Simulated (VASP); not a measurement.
# LiMg (R-3m) in VASP: further runs

The runs below take LiMg through single point, with PBEsol.

All numbers are computed with VASP 6.6.1; they aren't measurements. Logs are shortened: lines on timing, memory, paths and dates and some standing lists are left out, and cuts for length are marked.

## (1) The cell of the first run

It takes space group R-3m (No. 166, trigonal). The conventional cell has a = 6.085 Å, b = 6.085 Å, c = 3.727 Å, α = 90.00°, β = 90.00°, γ = 120.00°. Li (site symmetry -3m) has 2 Mg at 1.86 Å within 2.5 Å. Within 2.5 Å of Mg (site symmetry -3m) lie 2 Li at 1.86 Å.

## (2) Single point, PBEsol

INCAR reads:

```
SYSTEM = LiMg
  ALGO = Fast
  EDIFF = 1E-6
  ENCUT = 520
  GGA = PS
  ISIF = 2
  ISMEAR = 0
  LASPH = .True.
  LCHARG = .False.
  LREAL = .False.
  LWAVE = .False.
  NBANDS = 10
  NELM = 60
  PREC = Accurate
  SIGMA = 0.15
```

KPOINTS reads:

```
k-points
0
Gamma
  16 16 16
  0 0 0
```

POSCAR reads:

```
LiMg
1.0
    3.5858675997     -0.7171735199     -0.7171735199
   -0.7171735199      3.5858675997     -0.7171735199
   -0.7171735199     -0.7171735199      3.5858675997
Li Mg
1 1
Direct
    0.0000000000      0.0000000000      0.0000000000
    0.5000000000      0.5000000000      0.5000000000
```

Potentials or basis: VASP PAW PBE potentials, release 64 (Li_sv, Mg).

Run with:

```bash
$ cat potpaw_PBE.64/Li_sv/POTCAR potpaw_PBE.64/Mg/POTCAR > POTCAR
$ mpirun -np 1 vasp_std > vasp.out
```

OUTCAR:

```text
SYSTEM = LiMg
   EDIFF = 1E-6
   ENCUT = 520
   GGA = PS
   ISIF = 2
   ISMEAR = 0
   LASPH = .True.
   LREAL = .False.
   NELM = 60
   PREC = Accurate

 ion  position               nearest neighbor table
   1  0.000  0.000  0.000-   2 1.86   2 1.86
   2  0.500  0.500  0.500-   1 1.86   1 1.86

  LATTYP: Found a body centered cubic cell.
 ALAT       =     4.3030411196

  Lattice vectors:

 A1 = (   3.5858675997,  -0.7171735199,  -0.7171735199)
 A2 = (  -0.7171735199,   3.5858675997,  -0.7171735199)
 A3 = (  -0.7171735199,  -0.7171735199,   3.5858675997)

Analysis of symmetry for initial positions (statically):
=====================================================================
 Subroutine PRICEL returns:
 Original cell was already a primitive cell.

 Routine SETGRP: Setting up the symmetry group for a
 body centered cubic supercell.

 Subroutine GETGRP returns: Found 12 space group operations
 (whereof 12 operations were pure point group operations)
 out of a pool of 48 trial point group operations.

The static configuration has the point symmetry D_3d.

Analysis of symmetry for dynamics (positions and initial velocities):
=====================================================================
 Subroutine PRICEL returns:
 Original cell was already a primitive cell.

 Routine SETGRP: Setting up the symmetry group for a
 body centered cubic supercell.

 Subroutine GETGRP returns: Found 12 space group operations
 (whereof 12 operations were pure point group operations)
 out of a pool of 48 trial point group operations.

The dynamic configuration has the point symmetry D_3d.

 Subroutine INISYM returns: Found 12 space group operations
 (whereof 12 operations are pure point group operations),
 and found     1 'primitive' translations

----------------------------------------------------------------------------------------

                                     Primitive cell

  volume of cell :      39.8379

  direct lattice vectors                    reciprocal lattice vectors
     3.585867600 -0.717173520 -0.717173520     0.309858376  0.077464594  0.077464594
    -0.717173520  3.585867600 -0.717173520     0.077464594  0.309858376  0.077464594
    -0.717173520 -0.717173520  3.585867600     0.077464594  0.077464594  0.309858376

  length of vectors
     3.726542923  3.726542923  3.726542923     0.328654438  0.328654438  0.328654438

  position of ions in fractional coordinates (direct lattice)
     0.000000000  0.000000000  0.000000000
     0.500000000  0.500000000  0.500000000

  ion indices of the primitive-cell ions
   primitive index   ion index
                 1           1
                 2           2

----------------------------------------------------------------------------------------

 KPOINTS: k-points

Automatic generation of k-mesh.
 Grid dimensions read from file:
 generate k-points for:   16   16   16

 Generating k-lattice:

  Cartesian coordinates                     Fractional coordinates (reciprocal lattice)
     0.019366149  0.004841537  0.004841537     0.062500000  0.000000000  0.000000000
     0.004841537  0.019366149  0.004841537     0.000000000  0.062500000  0.000000000
     0.004841537  0.004841537  0.019366149     0.000000000  0.000000000  0.062500000

  Length of vectors
     0.020540902  0.020540902  0.020540902

  Shift w.r.t. Gamma in fractional coordinates (k-lattice)
     0.000000000  0.000000000  0.000000000

 Subroutine IBZKPT returns following result:
 ===========================================

 Found    417 irreducible k-points:

 Following reciprocal coordinates:
            Coordinates               Weight
  0.000000  0.000000  0.000000      1.000000
  0.062500  0.000000  0.000000      6.000000
  0.062500  0.000000 -0.062500      6.000000
  0.125000  0.000000  0.000000      6.000000
  0.125000  0.000000 -0.125000      6.000000
  0.187500  0.000000  0.000000      6.000000
[... 16 lines left out ...]
  0.187500 -0.062500  0.000000     12.000000
  0.187500 -0.125000 -0.062500     12.000000
 [... further k-points ...]
   k-points           NKPTS =    417   k-points in BZ     NKDIM =    417   number of bands    NBANDS=     10
   number of dos      NEDOS =    301   number of ions     NIONS =      2
   total plane-waves  NPLWV =  21952
   dimension x,y,z NGX =    28 NGY =   28 NGZ =   28
   dimension x,y,z NGXF=    56 NGYF=   56 NGZF=   56
   ions per type =               1   1
   NGX,Y,Z   is equivalent  to a cutoff of  12.49, 12.49, 12.49 a.u.
   NGXF,Y,Z  is equivalent  to a cutoff of  24.98, 24.98, 24.98 a.u.
 SYSTEM =  LiMg
   PREC   = accura    normal or accurate (medium, high low for compatibility)
   ISTART =      0    job   : 0-new  1-cont  2-samecut
   ICHARG =      2    charge: 1-file 2-atom 10-const
   ISPIN  =      1    spin polarized calculation?
   LNONCOLLINEAR =      F non collinear calculations
   LSORBIT =      F    spin-orbit coupling
   LASPH  =      T    aspherical Exc in radial PAW
   ENCUT  =  520.0 eV  38.22 Ry    6.18 a.u.   6.93  6.93  6.93*2*pi/ulx,y,z
   NELM   =     60;   NELMIN=  2; NELMDL= -5     # of ELM steps
   EDIFF  = 0.1E-05   stopping-criterion for ELM
   LREAL  =      F    real-space projection
   EDIFFG = 0.1E-04   stopping-criterion for IOM
   NSW    =      0    number of steps for IOM
   IBRION =     -1    ionic relax: 0-MD 1-quasi-New 2-CG
   NFREE  =      0    steps in history (QN), initial steepest desc. (CG)
   ISIF   =      2    stress and relaxation
   ISYM   =      2    0-nonsym 1-usesym 2-fastsym
   POTIM  = 0.5000    time-step for ionic-motion
   TEBEG  =    0.0;   TEEND  =   0.0 temperature during run
   PSTRESS=    0.0 pullay stress
   NELECT =       5.0000    total number of electrons
   NUPDOWN=      -1.0000    fix difference up-down
   EMIN   =  10.00;   EMAX   =-10.00  energy-range for DOS
   EFERMI =   0.00;   METHOD = LEGACY
   ISMEAR =     0;   SIGMA  =   0.15  broadening in eV -4-tet -1-fermi 0-gaus
   EFERMI_NEDOS =   21; number of points for ismear=-14 and -15
   IALGO  =     68    algorithm
   IMIX   =      4    mixing-type and parameters
     AMIX     =   0.40;   BMIX     =  1.00
     AMIX_MAG =   1.60;   BMIX_MAG =  1.00
  volume/ion in A,a.u.               =      19.92       134.42
  Fermi-wavevector in a.u.,A,eV,Ry     =   0.819658  1.548929  9.140927  0.671839
  Thomas-Fermi vector in A             =   1.930502
   LORBIT       =      0    0 simple, 1 ext, 2 COOP (PROOUT), +10 PAW based schemes
   GGA     = PS    functional components
   LHFCALC =     F    Hartree Fock is set to
   AEXX    =    0.0000 exact exchange contribution
   IVDW    =     0    specifies the selected vdW correction
   LEPSILON=     F    determine dielectric tensor
   LRPA    =     F    only Hartree local field effects (RPA)
 non-spin polarized calculation
 RMM-DIIS sequential band-by-band and
 Gauss-broadening in eV      SIGMA  =   0.15
  energy-cutoff  :      520.00
  volume of cell :       39.84
 maximum number of plane-waves:      1097
   NGX = 13   NGY = 13   NGZ = 13

 number of electron       5.0000003 magnetization

 Free energy of the ion-electron system (eV)
  ---------------------------------------------------
  ext. energy  EPLUGINS =         0.00000000
  ---------------------------------------------------
  free energy    TOTEN  =         0.05791031 eV

  energy without entropy =        0.06644225  energy(sigma->0) =        0.06217628

 E-fermi :   2.1493     XC(G=0):  -8.0559

 val. band max:        2.1491077997   @ k =  -0.3750   0.3750   0.0625
 cond. band min:       2.1511583756   @ k =   0.4375   0.4375   0.4375
 fundamental gap:      0.0020505760
 Fermi energy:         2.1493468669

 k-point     1 :       0.0000    0.0000    0.0000
  band No.  band energies     occupation
      1     -46.2891      2.00000
      2      -3.5201      2.00000
      3       6.1428      0.00000
      4       8.1125      0.00000
      5       8.1125      0.00000
      6      10.7128      0.00000
      7      10.7128      0.00000
      8      11.5049      0.00000
      9      11.5089      0.00000
     10      11.6191      0.00000

 k-point     2 :       0.0625    0.0000    0.0000
  band No.  band energies     occupation
      1     -46.2886      2.00000
      2      -3.4677      2.00000
      3       6.0454      0.00000
      4       7.9805      0.00000
      5       8.0379      0.00000
      6       9.7254      0.00000
      7      10.3212      0.00000
      8      11.1507      0.00000
      9      11.4890      0.00000
     10      12.3841      0.00000

 k-point     3 :       0.0625    0.0000   -0.0625
  band No.  band energies     occupation
      1     -46.2891      2.00000
      2      -3.4645      2.00000
      3       6.0762      0.00000
      4       7.7605      0.00000
      5       7.9226      0.00000
      6      10.4090      0.00000
      7      10.6332      0.00000
      8      11.1070      0.00000
      9      11.7442      0.00000
     10      11.8424      0.00000

 k-point     4 :       0.1250    0.0000    0.0000
  band No.  band energies     occupation
      1     -46.2872      2.00000
      2      -3.3109      2.00000
      3       5.7114      0.00000
      4       7.5762      0.00000
      5       7.8206      0.00000
      6       8.6930      0.00000
      7       9.7103      0.00000
      8      10.9459      0.00000
      9      11.8698      0.00000
     10      13.4564      0.00000

 k-point     5 :       0.1250    0.0000   -0.1250
  band No.  band energies     occupation
      1     -46.2889      2.00000
      2      -3.2982      2.00000
      3       5.8959      0.00000
      4       6.8391      0.00000
      5       7.4972      0.00000
      6       9.9680      0.00000
      7      10.5197      0.00000
      8      10.5731      0.00000
      9      12.2743      0.00000
     10      12.4829      0.00000

 k-point     6 :       0.1875    0.0000    0.0000
  band No.  band energies     occupation
      1     -46.2851      2.00000
      2      -3.0509      2.00000
      3       5.0484      0.00000
      4       6.9668      0.00000
      5       7.5016      0.00000
      6       8.1879      0.00000
      7       9.1563      0.00000
      8      10.9388      0.00000
      9      12.3963      0.00000
     10      14.6054      0.00000
[... 183 lines left out ...]
 k-point    21 :       0.1250    0.0625    0.0000
  band No.  band energies     occupation
      1     -46.2852      2.00000
      2      -3.1607      2.00000
      3       5.4374      0.00000
      4       7.0034      0.00000
      5       7.6052      0.00000
      6       8.5267      0.00000
      7       9.0163      0.00000
      8      11.2564      0.00000
      9      11.9771      0.00000
     10      14.5316      0.00000

 k-point    22 :       0.1875    0.0000   -0.1250
  band No.  band energies     occupation
      1     -46.2884      2.00000
      2      -3.1355      2.00000
      3       5.6103      0.00000
      4       6.3083      0.00000
      5       7.2259      0.00000
      6       9.2213      0.00000
      7      10.1723      0.00000
      8      11.4861      0.00000
      9      11.7333      0.00000
     10      12.9788      0.00000

 k-point    23 :       0.1875   -0.0625    0.0000
  band No.  band energies     occupation
      1     -46.2871      2.00000
      2      -3.1453      2.00000
      3       5.3782      0.00000
      4       6.9094      0.00000
      5       7.3584      0.00000
      6       8.5385      0.00000
      7      10.2737      0.00000
      8      10.5923      0.00000
      9      12.4549      0.00000
     10      13.1114      0.00000

 k-point    24 :       0.1875   -0.1250   -0.0625
  band No.  band energies     occupation
      1     -46.2888      2.00000
      2      -3.1321      2.00000
      3       5.7388      0.00000
      4       6.2773      0.00000
      5       6.8645      0.00000
      6       9.8510      0.00000
      7      10.3136      0.00000
      8      10.6745      0.00000
      9      12.5018      0.00000
     10      12.9888      0.00000

 [... further k-points ...]

------------------------ aborting loop because EDIFF is reached ----------------------------------------

  FORCE on cell =-STRESS in cart. coord.  units (eV):
  Direction    XX          YY          ZZ          XY          YZ          ZX
  --------------------------------------------------------------------------------------
  -------------------------------------------------------------------------------------
  Total        3.3467927      3.3467927      3.3467927      6.4571825      6.4571825      6.4571825
  in kB      134.5993316    134.5993316    134.5993316    259.6911487    259.6911487    259.6911487
  external PRESSURE =     134.5993316 kB  Pullay stress =       0.0000000 kB

 VOLUME and BASIS-vectors are now :
 -----------------------------------------------------------------------------
  energy-cutoff  :      520.00
  volume of cell :       39.84
      direct lattice vectors                 reciprocal lattice vectors
     3.585867600 -0.717173520 -0.717173520     0.309858376  0.077464594  0.077464594
    -0.717173520  3.585867600 -0.717173520     0.077464594  0.309858376  0.077464594
    -0.717173520 -0.717173520  3.585867600     0.077464594  0.077464594  0.309858376

 POSITION                                       TOTAL-FORCE (eV/Angst)
 -----------------------------------------------------------------------------------
      0.00000      0.00000      0.00000         0.000000      0.000000      0.000000
      1.07576      1.07576      1.07576        -0.000000     -0.000000      0.000000
 -----------------------------------------------------------------------------------
    total drift:                               -0.000000     -0.000000     -0.000000

  FREE ENERGIE OF THE ION-ELECTRON SYSTEM (eV)
  ---------------------------------------------------
  free  energy   TOTEN  =         0.0579103068 eV

  energy  without entropy=        0.0664422463  energy(sigma->0) =        0.06217628
```

Run time: 2.9 min. Hardware: 1 thread of Intel Xeon 8259CL, shared host; peak memory 0.3 GiB.

Results:

```
Free energy            : 0.0579 eV
Band gap on the k mesh : zero (an odd number of electrons rules out a gap without spin polarisation)
```

Caveat: the cutoff is under 1.25 times the usual one of these potentials, so pressure, stress and relaxed cells hold a basis-set (Pulay) error; atoms lie so close that the PAW spheres overlap strongly, which falsifies energies and pressures; the PAW data sets were made with another functional, which shifts forces and pressure a little.

## (3) Single point, PBEsol

INCAR reads:

```
SYSTEM = LiMg
ALGO     = Fast           ! electronic algorithm
EDIFF    = 1E-7           ! SCF threshold, eV
ENCUT    = 520            ! plane-wave cutoff, eV
GGA      = PS             ! functional
ISIF     = 2              ! what is computed and relaxed
ISMEAR   = 0              ! smearing method
LASPH    = .True.         ! aspherical terms in the spheres
LCHARG   = .True.         ! write CHGCAR
LELF     = .True.         ! ELF
LREAL    = .False.        ! projectors in reciprocal space
LVHAR    = .True.       
LWAVE    = .False.        ! write WAVECAR
NBANDS   = 10             ! bands
NELM     = 60             ! most SCF steps
PREC     = Accurate       ! precision mode
SIGMA    = 0.15           ! smearing width, eV
```

KPOINTS is that of step 2.

POSCAR reads:

```
LiMg
1.0
    3.4582847605     -0.3700747530     -0.3700747530
   -0.3700747530      3.4582847605     -0.3700747530
   -0.3700747530     -0.3700747530      3.4582847605
Li Mg
1 1
Direct
    0.0000000000      0.0000000000      0.0000000000
    0.5000000000      0.5000000000      0.5000000000
```

Potentials or basis: VASP PAW PBE potentials, release 64 (Li_sv, Mg).

Run with:

```bash
$ cat potpaw_PBE.64/Li_sv/POTCAR potpaw_PBE.64/Mg/POTCAR > POTCAR
$ mpirun -np 1 vasp_std > vasp.out
```

OUTCAR:

```text
SYSTEM = LiMg
   EDIFF = 1E-7
   ENCUT = 520
   GGA = PS
   ISIF = 2
   ISMEAR = 0
   LASPH = .True.
   LREAL = .False.
   NELM = 60
   PREC = Accurate

 ion  position               nearest neighbor table
   1  0.000  0.000  0.000-   2 2.35   2 2.35
   2  0.500  0.500  0.500-   1 2.35   1 2.35

  LATTYP: Found a trigonal (rhomboedric) cell.
 ALAT       =     3.4976626667
 COS(alpha) =    -0.1980352223

  Lattice vectors:

 A1 = (   3.4582847605,  -0.3700747530,  -0.3700747530)
[... 500 lines left out ...]
------------------------ aborting loop because EDIFF is reached ----------------------------------------

  FORCE on cell =-STRESS in cart. coord.  units (eV):
  Direction    XX          YY          ZZ          XY          YZ          ZX
  --------------------------------------------------------------------------------------
  -------------------------------------------------------------------------------------
  Total        0.6633671      0.6633671      0.6633671      2.5709943      2.5709943      2.5709943
  in kB       26.6789045     26.6789045     26.6789045    103.3987285    103.3987285    103.3987285
  external PRESSURE =      26.6789045 kB  Pullay stress =       0.0000000 kB

 VOLUME and BASIS-vectors are now :
 -----------------------------------------------------------------------------
  energy-cutoff  :      520.00
  volume of cell :       39.84
      direct lattice vectors                 reciprocal lattice vectors
     3.458284761 -0.370074753 -0.370074753     0.296772085  0.035563597  0.035563597
    -0.370074753  3.458284761 -0.370074753     0.035563597  0.296772085  0.035563597
    -0.370074753 -0.370074753  3.458284761     0.035563597  0.035563597  0.296772085

 POSITION                                       TOTAL-FORCE (eV/Angst)
 -----------------------------------------------------------------------------------
      0.00000      0.00000      0.00000        -0.000000     -0.000000      0.000000
      1.35907      1.35907      1.35907         0.000000      0.000000     -0.000000
 -----------------------------------------------------------------------------------
    total drift:                               -0.000000     -0.000000     -0.000000

  FREE ENERGIE OF THE ION-ELECTRON SYSTEM (eV)
  ---------------------------------------------------
  free  energy   TOTEN  =        -3.0365502746 eV

  energy  without entropy=       -3.0301317176  energy(sigma->0) =       -3.03334100
```

Run time: 3.3 min. Hardware: 1 thread of Intel Xeon 8259CL, shared host; peak memory 0.29 GiB.

Results:

| Property | Result |
| --- | --- |
| Free energy | -3.0366 eV |
| Band gap on the k mesh | zero (an odd number of electrons rules out a gap without spin polarisation) |

Levels at points of the mesh, in eV from the Fermi level:
| k point | band 1 | band 2 | band 3 | band 4 | band 5 | band 6 | band 7 |
| --- | --- | --- | --- | --- | --- | --- | --- |
| (0.00, 0.00, 0.00) | -46.28 | -5.79 | 3.82 | 6.24 | 6.24 | 6.36 | 6.36 |
| (0.50, 0.00, 0.00) | -46.27 | -3.44 | -2.03 | 5.48 | 5.75 | 6.97 | 7.15 |
| (0.50, 0.50, 0.00) | -46.27 | -1.76 | -0.59 | 0.55 | 3.28 | 7.09 | 9.16 |
| (0.50, 0.50, 0.50) | -46.27 | 1.34 | 1.34 | 1.36 | 1.62 | 1.62 | 3.49 |

Caveat: the cutoff is under 1.25 times the usual one of these potentials, so pressure, stress and relaxed cells hold a basis-set (Pulay) error; the PAW data sets were made with another functional, which shifts forces and pressure a little.

(Part 1 of 2 ends here.)

The gap in the log of VASP goes by the Fermi energy; the results here count the filled bands.